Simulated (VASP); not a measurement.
# Ba2BeN2: the relaxed cell at several levels, part 2 of 5

Aim: relax Ba2BeN2 with several functionals and dispersion schemes, and compare the cells. The cell is invented: it takes the structure of a Materials Project entry for Ba2CaN2 (space group 164 there), with some of its atoms replaced by other elements, volume scaled by an estimate. It may not be a known or stable phase. LASPH is on for some levels and off for others; the table marks which.

VASP 6.6.1, plane waves and PAW; the level of theory is named at each step.

Still holding for the runs below: The k-mesh is coarse for a metal.

So far. Step 2 (Rough relaxation of the start cell): It ends with a largest force of 0.030 eV/Å and a pressure of -0.06 GPa.

## (3) Second relaxation

Level of this step: PBE; plane waves and PAW (Ba_sv, N, Be); invented cell (VASP).

A relaxation keeps the plane waves of the cell it began with, so it is repeated from the new cell, on a basis made for it.

INCAR

```
SYSTEM = Ba2BeN2
PREC = Normal
ENCUT = 520
EDIFF = 1E-05
NELM = 60
ISMEAR = -1
SIGMA = 0.05
LREAL = .FALSE.
ALGO = Fast
GGA = PE
NBANDS = 22
LORBIT = 11
LWAVE = .FALSE.
LCHARG = .FALSE.
KPAR = 2
IBRION = 2
NSW = 40
ISIF = 3
EDIFFG = -0.04
```

POSCAR

```
Ba2BeN2
1.0
    3.7047480489     -0.0000000085      0.0000000000
   -1.8523745435      3.2084063078      0.0000000000
    0.0000000000      0.0000000000      9.6556954976
Ba N Be
2 2 1
Direct
    0.6666666700      0.3333333300      0.2597388675
    0.3333333300      0.6666666700      0.7402611325
    0.6666666700      0.3333333300      0.6010582653
    0.3333333300      0.6666666700      0.3989417347
    0.0000000000      0.0000000000      0.5000000000
```

KPOINTS

```
Automatic mesh
0
Gamma
5 5 2
0 0 0
```

The projector-augmented-wave data sets are Ba_sv, N and Be (PBE family, release 64).

The run is started by

```
> mpirun -np 2 vasp_std
```

Numbers of over 12 decimals in the logs are rounded to 6 here.

What it wrote:

```text
[... set-up lines as in an earlier step ...]
 entering main loop
       N       E                     dE             d eps       ncg     rms          rms(c)
DAV:   1     0.217246048100E+03    0.21725E+03   -0.14434E+04   440   0.128E+03
DAV:   2    -0.118161798408E+02   -0.22906E+03   -0.21536E+03   624   0.254E+02
DAV:   3    -0.307716649495E+02   -0.18955E+02   -0.18675E+02   632   0.792E+01
DAV:   4    -0.312827514502E+02   -0.51109E+00   -0.51021E+00   674   0.118E+01
DAV:   5    -0.312956441446E+02   -0.12893E-01   -0.12888E-01   596   0.175E+00    0.159E+01
RMM:   6    -0.237670151451E+02    0.75286E+01   -0.29121E+01   447   0.200E+01    0.119E+01
RMM:   7    -0.231402982076E+02    0.62672E+00   -0.36816E+00   447   0.122E+01    0.527E+00
RMM:   8    -0.230506181279E+02    0.89680E-01   -0.35325E+00   520   0.588E+00    0.316E+00
RMM:   9    -0.227648990310E+02    0.28572E+00   -0.48123E-01   506   0.347E+00    0.685E-01
RMM:  10    -0.227709396805E+02   -0.60406E-02   -0.16526E-01   529   0.184E+00    0.514E-01
RMM:  11    -0.227687857158E+02    0.21540E-02   -0.29762E-02   601   0.761E-01    0.220E-01
RMM:  12    -0.227699010440E+02   -0.11153E-02   -0.10851E-02   649   0.397E-01    0.151E-01
RMM:  13    -0.227696568663E+02    0.24418E-03   -0.34697E-03   609   0.239E-01    0.497E-02
RMM:  14    -0.227697580770E+02   -0.10121E-03   -0.15478E-03   633   0.130E-01    0.281E-02
RMM:  15    -0.227697992218E+02   -0.41145E-04   -0.63830E-04   545   0.877E-02    0.106E-02
RMM:  16    -0.227698385851E+02   -0.39363E-04   -0.37881E-04   468   0.566E-02    0.152E-02
RMM:  17    -0.227698469754E+02   -0.83903E-05   -0.15139E-04   386   0.379E-02    0.517E-03
RMM:  18    -0.227698545972E+02   -0.76218E-05   -0.89113E-05   337   0.235E-02
   1 F= -.22769855E+02 E0= -.22757259E+02  d E =-.227699E+02
 curvature:   0.00 expect dE= 0.000E+00 dE for cont linesearch  0.000E+00
 trial: gam= 0.00000 g(F)=  0.145E-03 g(S)=  0.522E-04 ort = 0.000E+00 (trialstep = 0.100E+01)
 search vector abs. value=  0.197E-03
 reached required accuracy - stopping structural energy minimisation
```

Elapsed: 10 s, on 2 MPI ranks of Intel Xeon Platinum 8259CL at 2.50GHz (Skylake/Cascade Lake), shared host; peak memory 0.35 GiB; 20 s of CPU time.

OUTCAR, selected parts (step 3):

```text
  LATTYP: Found a hexagonal cell.
 ALAT       =     3.7047480489
 C/A-ratio  =     2.6063028768

The static configuration has the point symmetry D_3d.

 Found     10 irreducible k-points:

   dimension x,y,z NGX =    24 NGY =   24 NGZ =   54
   dimension x,y,z NGXF=    48 NGYF=   48 NGZF=  108

   ENCUT  =  520.0 eV  38.22 Ry    6.18 a.u.   6.89  6.89 17.95*2*pi/ulx,y,z

   NELECT =      32.0000    total number of electrons

 E-fermi :   2.6033

 k-point     1 :       0.0000    0.0000    0.0000
  band No.  band energies     occupation
    ...
     13       1.0340      2.00000
     14       1.2342      2.00000
     15       1.2342      2.00000
     16       1.7656      2.00000
     17       1.7764      2.00000
     18       4.5061      0.00000
     19       4.9595      0.00000
     20       6.2902      0.00000
     21       7.1073      0.00000
     22       7.3169      0.00000

 k-point     2 :       0.2000    0.0000    0.0000
  band No.  band energies     occupation
    ...
     13       0.7484      2.00000
     14       1.0293      2.00000
     15       1.7416      2.00000
     16       2.2934      1.99594
     17       2.4693      1.87169
     18       4.8735      0.00000
     19       5.2490      0.00000
     20       5.6759      0.00000
     21       6.5102      0.00000
     22       7.0799      0.00000

  Total       -0.0520295     -0.0520296      0.0004084      0.0000000      0.0000000      0.0000000
  in kB       -0.7263217     -0.7263219      0.0057016      0.0000001      0.0000000      0.0000000
  external PRESSURE =      -0.4823140 kB  Pullay stress =       0.0000000 kB

  energy-cutoff  :      520.00
  volume of cell :      114.77
      direct lattice vectors                 reciprocal lattice vectors
     3.704748049 -0.000000009  0.000000000     0.269923889  0.155840655  0.000000000
    -1.852374544  3.208406308  0.000000000     0.000000001  0.311681223  0.000000000
     0.000000000  0.000000000  9.655695498     0.000000000  0.000000000  0.103565818

 POSITION                                       TOTAL-FORCE (eV/Angst)
 -----------------------------------------------------------------------------------
      1.85237      1.06947      2.50796         0.000000     -0.000000      0.025784
     -0.00000      2.13894      7.14774         0.000000      0.000000     -0.025784
      1.85237      1.06947      5.80364         0.000000      0.000000      0.028947
     -0.00000      2.13894      3.85206        -0.000000      0.000000     -0.028947
      0.00000      0.00000      4.82785        -0.000000     -0.000000      0.000000
 -----------------------------------------------------------------------------------
    total drift:                                0.000000     -0.000000      0.000000

  FREE ENERGIE OF THE ION-ELECTRON SYSTEM (eV)
  ---------------------------------------------------
  free  energy   TOTEN  =       -22.7698545972 eV

  energy  without entropy=      -22.7446625838  energy(sigma->0) =      -22.75725859

 total charge
# of ion       s       p       d       tot
------------------------------------------
    1        2.051   5.528   0.614   8.193
    2        2.051   5.528   0.614   8.193
    3        1.286   2.256   0.000   3.542
    4        1.286   2.256   0.000   3.542
    5        0.289   0.358   0.000   0.647
--------------------------------------------------
tot          6.962  15.927   1.229  24.118

[... 3 parts as in an earlier step ...]

[... 7 further parts left out ...]
```

CONTCAR:

```
Ba2BeN2
   1.00000000000000
     3.7047480489000000   -0.0000000085000000    0.0000000000000000
    -1.8523745435000001    3.2084063077999998    0.0000000000000000
     0.0000000000000000    0.0000000000000000    9.6556954976000000
  Ba              N               Be
     2     2     1
Direct
     0.6666666699999979    0.3333333300000021    0.2597388674999976
     0.3333333300000021    0.6666666699999979    0.7402611325000024
     0.6666666699999979    0.3333333300000021    0.6010582652999972
     0.3333333300000021    0.6666666699999979    0.3989417347000028
     0.0000000000000000    0.0000000000000000    0.5000000000000000
```

Little changed from the start: no atom moved by 0.005 Å and no cell edge by 0.1 %.

Numbers from this step:

- pressure: -0.04823 GPa
- SCF cycles over all ionic steps: 18

It ends with a largest force of 0.029 eV/Å and a pressure of -0.05 GPa. The volume moved by under 0.01 %: the run met its threshold at the first step.

## (4) Relaxation with PBE

Properties are meant for the cell that this level of theory prefers, so cell and atoms are relaxed first (ISIF = 3) until forces and stress are small; EDIFFG sets the threshold.

INCAR

```
SYSTEM = Ba2BeN2
PREC = Accurate
ENCUT = 560
EDIFF = 1E-06
NELM = 100
ISMEAR = -1
SIGMA = 0.05
LREAL = .FALSE.
ALGO = Normal
GGA = PE
NBANDS = 22
LORBIT = 11
LWAVE = .FALSE.
LCHARG = .FALSE.
KPAR = 2
IBRION = 2
NSW = 60
ISIF = 3
EDIFFG = -0.01
```

POSCAR is that of step 3.

KPOINTS

```
Automatic mesh
0
Gamma
6 6 2
0 0 0
```

The run is started by

```
> mpirun -np 2 vasp_std
```

What it wrote:

```text
[... set-up lines as in an earlier step ...]
 entering main loop
       N       E                     dE             d eps       ncg     rms          rms(c)
DAV:   1     0.222866711605E+03    0.22287E+03   -0.15067E+04   616   0.135E+03
DAV:   2    -0.120862961483E+02   -0.23495E+03   -0.22105E+03   856   0.267E+02
DAV:   3    -0.306361226762E+02   -0.18550E+02   -0.18235E+02   876   0.818E+01
DAV:   4    -0.312847875301E+02   -0.64866E+00   -0.64743E+00   942   0.137E+01
DAV:   5    -0.312960238931E+02   -0.11236E-01   -0.11234E-01   814   0.180E+00    0.159E+01
DAV:   6    -0.240373192348E+02    0.72587E+01   -0.41316E+01   778   0.349E+01    0.118E+01
DAV:   7    -0.232364076266E+02    0.80091E+00   -0.58841E+00   806   0.142E+01    0.465E+00
DAV:   8    -0.227963343524E+02    0.44007E+00   -0.10265E+00   734   0.632E+00    0.257E+00
DAV:   9    -0.227522186072E+02    0.44116E-01   -0.24521E-01   828   0.288E+00    0.716E-01
DAV:  10    -0.227562409946E+02   -0.40224E-02   -0.49871E-02   800   0.135E+00    0.576E-01
DAV:  11    -0.227493888398E+02    0.68522E-02   -0.20037E-02   856   0.837E-01    0.306E-01
DAV:  12    -0.227491418311E+02    0.24701E-03   -0.23845E-03   820   0.320E-01    0.124E-01
DAV:  13    -0.227488682546E+02    0.27358E-03   -0.17706E-03   770   0.201E-01    0.280E-02
DAV:  14    -0.227488410029E+02    0.27252E-04   -0.11112E-04   870   0.604E-02    0.175E-02
DAV:  15    -0.227488274600E+02    0.13543E-04   -0.10416E-05   870   0.174E-02    0.116E-02
DAV:  16    -0.227488207471E+02    0.67129E-05   -0.69330E-06   836   0.145E-02    0.495E-03
DAV:  17    -0.227488199257E+02    0.82138E-06   -0.18144E-06   602   0.804E-03
   1 F= -.22748820E+02 E0= -.22733826E+02  d E =-.227488E+02
 curvature:   0.00 expect dE= 0.000E+00 dE for cont linesearch  0.000E+00
 trial: gam= 0.00000 g(F)=  0.110E-03 g(S)=  0.529E-02 ort = 0.000E+00 (trialstep = 0.100E+01)
 search vector abs. value=  0.540E-02
 bond charge predicted
       N       E                     dE             d eps       ncg     rms          rms(c)
DAV:   1    -0.227622910337E+02   -0.13470E-01   -0.50891E-01   628   0.464E+00    0.660E-01
DAV:   2    -0.227559651881E+02    0.63258E-02   -0.24922E-02   822   0.943E-01    0.259E-01
DAV:   3    -0.227538656431E+02    0.20995E-02   -0.57036E-03   864   0.498E-01    0.172E-01
DAV:   4    -0.227530075895E+02    0.85805E-03   -0.32055E-03   820   0.325E-01    0.560E-02
DAV:   5    -0.227530380397E+02   -0.30450E-04   -0.18721E-04   888   0.769E-02    0.235E-02
DAV:   6    -0.227530493516E+02   -0.11312E-04   -0.27128E-05   904   0.301E-02    0.129E-02
DAV:   7    -0.227530545256E+02   -0.51740E-05   -0.48674E-06   762   0.160E-02    0.282E-03
DAV:   8    -0.227530547403E+02   -0.21462E-06   -0.45795E-07   524   0.550E-03
   2 F= -.22753055E+02 E0= -.22738724E+02  d E =-.423481E-02
[...]
3 F= -.22754883E+02 E0= -.22741191E+02  d E =-.606272E-02
[...]
4 F= -.22756741E+02 E0= -.22743371E+02  d E =-.185835E-02
 trial-energy change:   -0.001858  1 .order   -0.001844   -0.003919    0.000232
 step:   0.9176(harm=  0.9165)  dis= 0.00528  next Energy=   -22.756747 (dE=-0.186E-02)
 bond charge predicted
       N       E                     dE             d eps       ncg     rms          rms(c)
DAV:   1    -0.227567691816E+02   -0.27456E-04   -0.16130E-03   664   0.251E-01    0.265E-02
DAV:   2    -0.227567533662E+02    0.15815E-04   -0.68200E-05   864   0.489E-02    0.136E-02
DAV:   3    -0.227567483688E+02    0.49974E-05   -0.17256E-05   836   0.247E-02    0.919E-03
DAV:   4    -0.227567465783E+02    0.17905E-05   -0.68868E-06   744   0.153E-02    0.184E-03
DAV:   5    -0.227567468524E+02   -0.27414E-06   -0.39004E-07   410   0.399E-03
   5 F= -.22756747E+02 E0= -.22743361E+02  d E =-.186421E-02
 curvature:  -0.78 expect dE=-0.201E-04 dE for cont linesearch -0.298E-08
 trial: gam= 0.00121 g(F)=  0.167E-04 g(S)=  0.920E-05 ort = 0.513E-05 (trialstep = 0.960E+00)
 search vector abs. value=  0.260E-04
 reached required accuracy - stopping structural energy minimisation
```

The job ended after 79 s (2 MPI ranks; peak memory 0.55 GiB; 2.6 min of CPU time).

OUTCAR, selected parts (step 4):

```text
The static configuration has the point symmetry D_3d.

 Found     14 irreducible k-points:

   k-points           NKPTS =     14   k-points in BZ     NKDIM =     14   number of bands    NBANDS=     22

   dimension x,y,z NGX =    30 NGY =   30 NGZ =   80
   dimension x,y,z NGXF=    60 NGYF=   60 NGZF=  160

   ENCUT  =  560.0 eV  41.16 Ry    6.42 a.u.   7.15  7.15 18.63*2*pi/ulx,y,z

   NELECT =      32.0000    total number of electrons

 E-fermi :   2.7428

 k-point     1 :       0.0000    0.0000    0.0000
  band No.  band energies     occupation
    ...
     13       1.1971      2.00000
     14       1.3894      2.00000
     15       1.3894      2.00000
     16       1.7893      2.00000
     17       1.8648      2.00000
     18       4.6295      0.00000
     19       5.0397      0.00000
     20       6.2718      0.00000
     21       7.0540      0.00000
     22       7.0540      0.00000

 k-point     2 :       0.1667    0.0000    0.0000
  band No.  band energies     occupation
    ...
     13       0.9640      2.00000
     14       1.1378      2.00000
     15       1.7826      2.00000
     16       2.3008      1.99971
     17       2.4067      1.99759
     18       5.0033      0.00000
     19       5.4094      0.00000
     20       5.7655      0.00000
     21       6.4650      0.00000
     22       6.6622      0.00000

  Total        0.0114237      0.0114237      0.0263140     -0.0000000      0.0000000     -0.0000000
  in kB        0.1609194      0.1609194      0.3706704     -0.0000000      0.0000000     -0.0000000
  external PRESSURE =       0.2308364 kB  Pullay stress =       0.0000000 kB

  energy-cutoff  :      560.00
  volume of cell :      113.74
      direct lattice vectors                 reciprocal lattice vectors
     3.663837303 -0.000000002 -0.000000000     0.272937884  0.157580786  0.000000000
    -1.831919159  3.172976546 -0.000000000     0.000000000  0.315161485  0.000000000
    -0.000000000 -0.000000000  9.783768601     0.000000000  0.000000000  0.102210103

 POSITION                                       TOTAL-FORCE (eV/Angst)
 -----------------------------------------------------------------------------------
      1.83192      1.05766      2.53313        -0.000000      0.000000      0.009293
     -0.00000      2.11532      7.25064         0.000000     -0.000000     -0.009293
      1.83192      1.05766      5.88117        -0.000000      0.000000      0.009332
     -0.00000      2.11532      3.90260         0.000000     -0.000000     -0.009332
     -0.00000     -0.00000      4.89188        -0.000000      0.000000      0.000000
 -----------------------------------------------------------------------------------
    total drift:                               -0.000000      0.000000     -0.000000

  FREE ENERGIE OF THE ION-ELECTRON SYSTEM (eV)
  ---------------------------------------------------
  free  energy   TOTEN  =       -22.7567468524 eV

  energy  without entropy=      -22.7299744664  energy(sigma->0) =      -22.74336066

 total charge
# of ion       s       p       d       tot
------------------------------------------
    1        2.050   5.522   0.640   8.211
    2        2.050   5.522   0.640   8.211
    3        1.283   2.261   0.000   3.544
    4        1.283   2.261   0.000   3.544
    5        0.285   0.359   0.000   0.645
--------------------------------------------------
tot          6.952  15.924   1.280  24.156

[... 4 parts as in an earlier step ...]

[... 6 further parts left out ...]
```

The steps of the relaxation:

```csv
step,energy less that of the first step (eV),largest force (eV/Å),pressure (GPa),volume (Å³)
1,0.0000,0.0266,-0.28,114.77
2,-0.0042,0.0617,0.02,114.11
3,-0.0061,0.1005,0.38,113.35
4,-0.0079,0.0156,0.00,113.76
5,-0.0079,0.0093,0.02,113.74
```

```csv
"conventional cell, symmetrised",before,after,change
a (Å),3.705,3.664,-1.1 %
b (Å),3.705,3.664,-1.1 %
c (Å),9.656,9.784,+1.3 %
volume (Å³/atom),22.95,22.75,-0.9 %
```

The relaxed structure:

```
Ba N Be
1.0
     3.66384    0.00000    0.00000
    -1.83192    3.17298    0.00000
     0.00000    0.00000    9.78377
Ba N Be
2 2 1
Cartesian
  1.8319 1.0577 2.5331
  0.0000 2.1153 7.2506
  1.8319 1.0577 5.8812
  0.0000 2.1153 3.9026
  0.0000 0.0000 4.8919
```

Numbers from this step:

```
irreducible k-points            : 14
free energy (TOTEN)             : -22.76 eV
energy at zero smearing         : -22.74 eV
Fermi energy                    : 2.743 eV
pressure                        : 0.02308 GPa
SCF cycles over all ionic steps : 45
```

It ends with a largest force of 0.009 eV/Å and a pressure of 0.02 GPa. The conventional cell has a = 3.664 and c = 9.784 Å.

[end of part 2 of 5]

[Lines on the potential files, build, host, timing and source positions are cut from VASP's logs without a mark.]

[Logs are printed without paths, hosts, clocks, repeated set-up lines and the standing remarks that a program may print on its own settings, such as how far it seeks lower states.]

[Hosts, paths, dates, database ids (printed as entryN), source tags and the programs' standing remarks are cut or masked in the printed files.]

[A measured line is paired with the nearest computed mode of its activity, which favours agreement.]

[In band tables of VASP the shares of atoms and orbitals are scaled to a sum of 1 inside the atoms' spheres.]
